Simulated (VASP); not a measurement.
# La3Ga (Pm-3m) in VASP: a series of runs

One crystal, La3Ga, is run at these levels: PBEsol; tasks: single point.

Program: VASP 6.6.1. These are calculated values, not measurements. Logs are shortened: lines on timing, memory, paths and dates and some standing lists are left out, and cuts for length are marked.

### 1 The structure

The structure is cubic, space group Pm-3m (No. 221). The conventional cell has a = 4.996 Å, b = 4.996 Å, c = 4.996 Å, α = 90.00°, β = 90.00°, γ = 90.00°. La (site symmetry 4/mmm) is surrounded by 8 La at 3.53 Å and 4 Ga at 3.53 Å. Ga (site symmetry m-3m) is surrounded by 12 La at 3.53 Å.

The cell comes from a database or a generator and needn't be the stable form of this composition.

### 2 Single point, PBEsol

File INCAR:

```
SYSTEM = La3Ga
  PREC = Accurate
  ENCUT = 520
  EDIFF = 1E-6
  ISMEAR = 0
  SIGMA = 0.05
  LREAL = .FALSE.
  LASPH = .TRUE.
  NELM = 100
  ALGO = Normal
  ISIF = 2
  LWAVE = .FALSE.
  LCHARG = .FALSE.
  GGA = PS
  NBANDS = 31
```

File KPOINTS:

```
regular mesh
0
G
  5 5 5
  0 0 0
```

File POSCAR:

```
La3Ga
1.0
    4.9955648092      0.0000000000      0.0000000000
    0.0000000000      4.9955648092      0.0000000000
    0.0000000000      0.0000000000      4.9955648092
La Ga
3 1
Direct
    0.0000000000      0.5000000000      0.5000000000
    0.5000000000      0.5000000000      0.0000000000
    0.5000000000      0.0000000000      0.5000000000
    0.0000000000      0.0000000000      0.0000000000
```

Potentials or basis: VASP PAW PBE potentials, release 64 (La, Ga_d).

On the command line:

```
cat potpaw_PBE.64/La/POTCAR potpaw_PBE.64/Ga_d/POTCAR > POTCAR
mpirun -np 1 vasp_std > vasp.out
```

OUTCAR:

```text
SYSTEM = La3Ga
   PREC = Accurate
   ENCUT = 520
   EDIFF = 1E-6
   ISMEAR = 0
   LREAL = .FALSE.
   LASPH = .TRUE.
   NELM = 100
   ISIF = 2
   GGA = PS

 ion  position               nearest neighbor table
   1  0.000  0.500  0.500-   2 3.53   3 3.53   2 3.53   3 3.53   2 3.53   3 3.53   2 3.53   3 3.53

   2  0.500  0.500  0.000-   1 3.53   3 3.53   1 3.53   3 3.53   3 3.53   3 3.53   1 3.53   1 3.53

   3  0.500  0.000  0.500-   1 3.53   2 3.53   2 3.53   1 3.53   2 3.53   2 3.53   1 3.53   1 3.53

   4  0.000  0.000  0.000-

  LATTYP: Found a simple cubic cell.
 ALAT       =     4.9955648092

  Lattice vectors:

 A1 = (   4.9955648092,   0.0000000000,   0.0000000000)
 A2 = (   0.0000000000,   4.9955648092,   0.0000000000)
 A3 = (   0.0000000000,   0.0000000000,   4.9955648092)

Analysis of symmetry for initial positions (statically):
=====================================================================
 Subroutine PRICEL returns:
 Original cell was already a primitive cell.

 Routine SETGRP: Setting up the symmetry group for a
 simple cubic supercell.

 Subroutine GETGRP returns: Found 48 space group operations
 (whereof 48 operations were pure point group operations)
 out of a pool of 48 trial point group operations.

The static configuration has the point symmetry O_h .

Analysis of symmetry for dynamics (positions and initial velocities):
=====================================================================
 Subroutine PRICEL returns:
 Original cell was already a primitive cell.

 Routine SETGRP: Setting up the symmetry group for a
 simple cubic supercell.

 Subroutine GETGRP returns: Found 48 space group operations
 (whereof 48 operations were pure point group operations)
 out of a pool of 48 trial point group operations.

The dynamic configuration has the point symmetry O_h .

 Subroutine INISYM returns: Found 48 space group operations
 (whereof 48 operations are pure point group operations),
 and found     1 'primitive' translations

----------------------------------------------------------------------------------------

                                     Primitive cell

  volume of cell :     124.6677

  direct lattice vectors                    reciprocal lattice vectors
     4.995564809  0.000000000  0.000000000     0.200177565  0.000000000  0.000000000
     0.000000000  4.995564809  0.000000000     0.000000000  0.200177565  0.000000000
     0.000000000  0.000000000  4.995564809     0.000000000  0.000000000  0.200177565

  length of vectors
     4.995564809  4.995564809  4.995564809     0.200177565  0.200177565  0.200177565

  position of ions in fractional coordinates (direct lattice)
     0.000000000  0.500000000  0.500000000
     0.500000000  0.500000000  0.000000000
     0.500000000  0.000000000  0.500000000
     0.000000000  0.000000000  0.000000000

  ion indices of the primitive-cell ions
   primitive index   ion index
                 1           1
                 2           2
                 3           3
                 4           4

----------------------------------------------------------------------------------------

 KPOINTS: regular mesh

Automatic generation of k-mesh.
 Grid dimensions read from file:
 generate k-points for:    5    5    5

 Generating k-lattice:

  Cartesian coordinates                     Fractional coordinates (reciprocal lattice)
     0.040035513  0.000000000  0.000000000     0.200000000  0.000000000  0.000000000
     0.000000000  0.040035513  0.000000000     0.000000000  0.200000000  0.000000000
     0.000000000  0.000000000  0.040035513     0.000000000  0.000000000  0.200000000

  Length of vectors
     0.040035513  0.040035513  0.040035513

  Shift w.r.t. Gamma in fractional coordinates (k-lattice)
     0.000000000  0.000000000  0.000000000

 Subroutine IBZKPT returns following result:
 ===========================================

 Found     10 irreducible k-points:

 Following reciprocal coordinates:
            Coordinates               Weight
  0.000000  0.000000  0.000000      1.000000
  0.200000  0.000000  0.000000      6.000000
  0.400000  0.000000  0.000000      6.000000
  0.200000  0.200000  0.000000     12.000000
  0.400000  0.200000  0.000000     24.000000
  0.400000  0.400000  0.000000     12.000000
  0.200000  0.200000  0.200000      8.000000
  0.400000  0.200000  0.200000     24.000000
  0.400000  0.400000  0.200000     24.000000
  0.400000  0.400000  0.400000      8.000000
   k-points           NKPTS =     10   k-points in BZ     NKDIM =     10   number of bands    NBANDS=     31
   number of dos      NEDOS =    301   number of ions     NIONS =      4
   total plane-waves  NPLWV =  64000
   dimension x,y,z NGX =    40 NGY =   40 NGZ =   40
   dimension x,y,z NGXF=    80 NGYF=   80 NGZF=   80
   ions per type =               3   1
   NGX,Y,Z   is equivalent  to a cutoff of  13.31, 13.31, 13.31 a.u.
   NGXF,Y,Z  is equivalent  to a cutoff of  26.62, 26.62, 26.62 a.u.
 SYSTEM =  La3Ga
   PREC   = accura    normal or accurate (medium, high low for compatibility)
   ISTART =      0    job   : 0-new  1-cont  2-samecut
   ICHARG =      2    charge: 1-file 2-atom 10-const
   ISPIN  =      1    spin polarized calculation?
   LNONCOLLINEAR =      F non collinear calculations
   LSORBIT =      F    spin-orbit coupling
   LASPH  =      T    aspherical Exc in radial PAW
   ENCUT  =  520.0 eV  38.22 Ry    6.18 a.u.   9.29  9.29  9.29*2*pi/ulx,y,z
   NELM   =    100;   NELMIN=  2; NELMDL= -5     # of ELM steps
   EDIFF  = 0.1E-05   stopping-criterion for ELM
   LREAL  =      F    real-space projection
   EDIFFG = 0.1E-04   stopping-criterion for IOM
   NSW    =      0    number of steps for IOM
   IBRION =     -1    ionic relax: 0-MD 1-quasi-New 2-CG
   NFREE  =      0    steps in history (QN), initial steepest desc. (CG)
   ISIF   =      2    stress and relaxation
   ISYM   =      2    0-nonsym 1-usesym 2-fastsym
   POTIM  = 0.5000    time-step for ionic-motion
   TEBEG  =    0.0;   TEEND  =   0.0 temperature during run
   PSTRESS=    0.0 pullay stress
   NELECT =      46.0000    total number of electrons
   NUPDOWN=      -1.0000    fix difference up-down
   EMIN   =  10.00;   EMAX   =-10.00  energy-range for DOS
   EFERMI =   0.00;   METHOD = LEGACY
   ISMEAR =     0;   SIGMA  =   0.05  broadening in eV -4-tet -1-fermi 0-gaus
   EFERMI_NEDOS =   21; number of points for ismear=-14 and -15
   IALGO  =     38    algorithm
   IMIX   =      4    mixing-type and parameters
     AMIX     =   0.40;   BMIX     =  1.00
     AMIX_MAG =   1.60;   BMIX_MAG =  1.00
  volume/ion in A,a.u.               =      31.17       210.32
  Fermi-wavevector in a.u.,A,eV,Ry     =   1.174202  2.218920 18.759040  1.378751
  Thomas-Fermi vector in A             =   2.310603
   LORBIT       =      0    0 simple, 1 ext, 2 COOP (PROOUT), +10 PAW based schemes
   GGA     = PS    functional components
   LHFCALC =     F    Hartree Fock is set to
   AEXX    =    0.0000 exact exchange contribution
   IVDW    =     0    specifies the selected vdW correction
   LEPSILON=     F    determine dielectric tensor
   LRPA    =     F    only Hartree local field effects (RPA)
 non-spin polarized calculation
 Gauss-broadening in eV      SIGMA  =   0.05
  energy-cutoff  :      520.00
  volume of cell :      124.67
 maximum number of plane-waves:      3407
 NGX is ok and might be reduce to    40
   NGX = 19   NGY = 19   NGZ = 19

 number of electron      45.9999997 magnetization

 Free energy of the ion-electron system (eV)
  ---------------------------------------------------
  ext. energy  EPLUGINS =         0.00000000
  ---------------------------------------------------
  free energy    TOTEN  =       -20.39650785 eV

  energy without entropy =      -20.38485813  energy(sigma->0) =      -20.39068299

 E-fermi :   7.6955     XC(G=0): -10.0784

 val. band max:        7.5430597477   @ k =   0.4000   0.4000   0.2000
 cond. band min:       7.7059850444   @ k =   0.4000   0.2000   0.2000
 fundamental gap:      0.1629252967
 Fermi energy:         7.6955093336

 k-point     1 :       0.0000    0.0000    0.0000
  band No.  band energies     occupation
      1     -25.1841      2.00000
      2     -24.8076      2.00000
      3     -24.8076      2.00000
      4      -9.4698      2.00000
      5      -9.4698      2.00000
      6      -9.4698      2.00000
[... 23 lines left out ...]
     30       9.5778      0.00000
     31       9.5902      0.00000

 k-point     2 :       0.2000    0.0000    0.0000
  band No.  band energies     occupation
      1     -25.1534      2.00000
      2     -24.8400      2.00000
      3     -24.8070      2.00000
      4      -9.3987      2.00000
      5      -9.3987      2.00000
      6      -9.3604      2.00000
[... 23 lines left out ...]
     30       9.5749      0.00000
     31       9.5895      0.00000

 k-point     3 :       0.4000    0.0000    0.0000
  band No.  band energies     occupation
      1     -25.0814      2.00000
      2     -24.9148      2.00000
      3     -24.8061      2.00000
      4      -9.2470      2.00000
      5      -9.2470      2.00000
      6      -9.0529      2.00000
[... 23 lines left out ...]
     30       9.4037      0.00000
     31       9.4246      0.00000

 k-point     4 :       0.2000    0.2000    0.0000
  band No.  band energies     occupation
      1     -25.1249      2.00000
      2     -24.8516      2.00000
      3     -24.8245      2.00000
      4      -9.4579      2.00000
      5      -9.3247      2.00000
      6      -9.1573      2.00000
[... 23 lines left out ...]
     30       9.4274      0.00000
     31       9.6065      0.00000

 k-point     5 :       0.4000    0.2000    0.0000
  band No.  band energies     occupation
      1     -25.0569      2.00000
      2     -24.9146      2.00000
      3     -24.8302      2.00000
      4      -9.3592      2.00000
      5      -9.1622      2.00000
      6      -9.0454      2.00000
[... 23 lines left out ...]
     30       9.4050      0.00000
     31       9.5137      0.00000

 k-point     6 :       0.4000    0.4000    0.0000
  band No.  band energies     occupation
      1     -24.9956      2.00000
      2     -24.9214      2.00000
      3     -24.8837      2.00000
      4      -9.4170      2.00000
      5      -9.2846      2.00000
      6      -8.9506      2.00000
[... 23 lines left out ...]
     30       9.4018      0.00000
     31       9.4698      0.00000

 k-point     7 :       0.2000    0.2000    0.2000
  band No.  band energies     occupation
      1     -25.0988      2.00000
      2     -24.8509      2.00000
      3     -24.8509      2.00000
      4      -9.5609      2.00000
      5      -9.1247      2.00000
      6      -9.1247      2.00000
[... 23 lines left out ...]
     30       9.3364      0.00000
     31       9.4421      0.00000

 k-point     8 :       0.4000    0.2000    0.2000
  band No.  band energies     occupation
      1     -25.0361      2.00000
      2     -24.9144      2.00000
      3     -24.8498      2.00000
      4      -9.5446      2.00000
      5      -9.1026      2.00000
      6      -9.0593      2.00000
[... 23 lines left out ...]
     30       9.3824      0.00000
     31       9.5366      0.00000

 k-point     9 :       0.4000    0.4000    0.2000
  band No.  band energies     occupation
      1     -24.9842      2.00000
      2     -24.9205      2.00000
      3     -24.8934      2.00000
      4      -9.6650      2.00000
      5      -9.2994      2.00000
      6      -9.0691      2.00000
[... 23 lines left out ...]
     30       9.4283      0.00000
     31       9.4867      0.00000

 k-point    10 :       0.4000    0.4000    0.4000
  band No.  band energies     occupation
      1     -24.9557      2.00000
      2     -24.9192      2.00000
      3     -24.9192      2.00000
      4      -9.8992      2.00000
      5      -9.2994      2.00000
      6      -9.2834      2.00000
[... 23 lines left out ...]
     30       9.4983      0.00000
     31       9.5150      0.00000

------------------------ aborting loop because EDIFF is reached ----------------------------------------

  FORCE on cell =-STRESS in cart. coord.  units (eV):
  Direction    XX          YY          ZZ          XY          YZ          ZX
  --------------------------------------------------------------------------------------
  -------------------------------------------------------------------------------------
  Total       -2.7619766     -2.7619766     -2.7619766     -0.0000000      0.0000000     -0.0000000
  in kB      -35.4957851    -35.4957851    -35.4957851     -0.0000000      0.0000000     -0.0000000
  external PRESSURE =     -35.4957851 kB  Pullay stress =       0.0000000 kB

 VOLUME and BASIS-vectors are now :
 -----------------------------------------------------------------------------
  energy-cutoff  :      520.00
  volume of cell :      124.67
      direct lattice vectors                 reciprocal lattice vectors
     4.995564809  0.000000000  0.000000000     0.200177565  0.000000000  0.000000000
     0.000000000  4.995564809  0.000000000     0.000000000  0.200177565  0.000000000
     0.000000000  0.000000000  4.995564809     0.000000000  0.000000000  0.200177565

 POSITION                                       TOTAL-FORCE (eV/Angst)
 -----------------------------------------------------------------------------------
      0.00000      2.49778      2.49778         0.000000      0.000000      0.000000
      2.49778      2.49778      0.00000         0.000000      0.000000      0.000000
      2.49778      0.00000      2.49778         0.000000      0.000000      0.000000
      0.00000      0.00000      0.00000         0.000000      0.000000      0.000000
 -----------------------------------------------------------------------------------
    total drift:                                0.000000     -0.000000     -0.000000

  FREE ENERGIE OF THE ION-ELECTRON SYSTEM (eV)
  ---------------------------------------------------
  free  energy   TOTEN  =       -20.3965078542 eV

  energy  without entropy=      -20.3848581329  energy(sigma->0) =      -20.39068299
```

Run time: 1.9 min. Hardware: 1 thread of Intel Xeon 8259CL, shared host; peak memory 0.26 GiB.

What came out:

* Free energy: -20.3965 eV
* Pressure: -3.5 GPa
* Band gap on the k mesh: none (metal or under the smearing width)

Caveat: the PAW data sets were made with another functional, which shifts forces and pressure a little.

(Part 1 of 2 ends here.)
